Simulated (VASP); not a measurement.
Here is a VASP 6.6.1 calculation.

POSCAR

```
RbCaH3
1.0
    4.5767978200      0.0000000000      0.0000000000
    0.0000000000      4.5767978200      0.0000000000
    0.0000000000      0.0000000000      4.5767978200
Rb Ca H
1 1 3
Direct
    0.0000000000      0.0000000000      0.0000000000
    0.5000000000      0.5000000000      0.5000000000
    0.0000000000      0.5000000000      0.5000000000
    0.5000000000      0.0000000000      0.5000000000
    0.5000000000      0.5000000000      0.0000000000
```

Contents of INCAR.step1:

```
ALGO = Normal ; EDIFF = 1E-4
ENCUT = 520 ; GGA = PE
ISMEAR = -1 ; LASPH = True
LCHARG = False ; LREAL = False
LWAVE = True ; NELM = 80
PREC = Accurate ; SIGMA = 0.02
```

INCAR.step2

```
ALGO = Normal ; EDIFF = 1E-7
EDIFFG = -0.01 ; ENCUT = 520
IBRION = 2 ; ISIF = 2
ISMEAR = -1 ; ISTART = 1
LASPH = True ; LCHARG = False
LMIXTAU = True ; LREAL = False
LWAVE = False ; METAGGA = R2SCAN
NELM = 80 ; NSW = 50
PREC = Accurate ; SIGMA = 0.02
```

The input KPOINTS:

```
k-points
0
Gamma
  6 6 6
```

Potentials or basis: VASP PAW PBE potentials, release 64 (Rb_sv, Ca_sv, H).

Launch:

```console
$ cat potpaw_PBE.64/Rb_sv/POTCAR potpaw_PBE.64/Ca_sv/POTCAR potpaw_PBE.64/H/POTCAR > POTCAR
$ cp INCAR.step1 INCAR
$ mpirun -np 1 vasp_std > vasp.out
$ cp INCAR.step2 INCAR
$ mpirun -np 1 vasp_std > vasp.out
```

Q: Predict the band gap on the k mesh.

A: 3.79 eV, direct.

Final structure:
```
Rb Ca H
1.0
     4.57680    0.00000    0.00000
     0.00000    4.57680    0.00000
     0.00000    0.00000    4.57680
Rb Ca H
1 1 3
Direct
  0.00000 0.00000 0.00000
  0.50000 0.50000 0.50000
  0.00000 0.50000 0.50000
  0.50000 0.00000 0.50000
  0.50000 0.50000 0.00000
```

Caveat: the relaxation stopped at its first step, so nothing moved; the PAW data sets were made with another functional, which shifts forces and pressure a little. r2SCAN opens gaps a little over a GGA but as a rule still falls short of measured ones.

The r2SCAN relaxation behind this (5 atoms in its input) took 4.2 min of wall time on one MPI rank of virtual AMD Turin. The host was shared with other jobs.
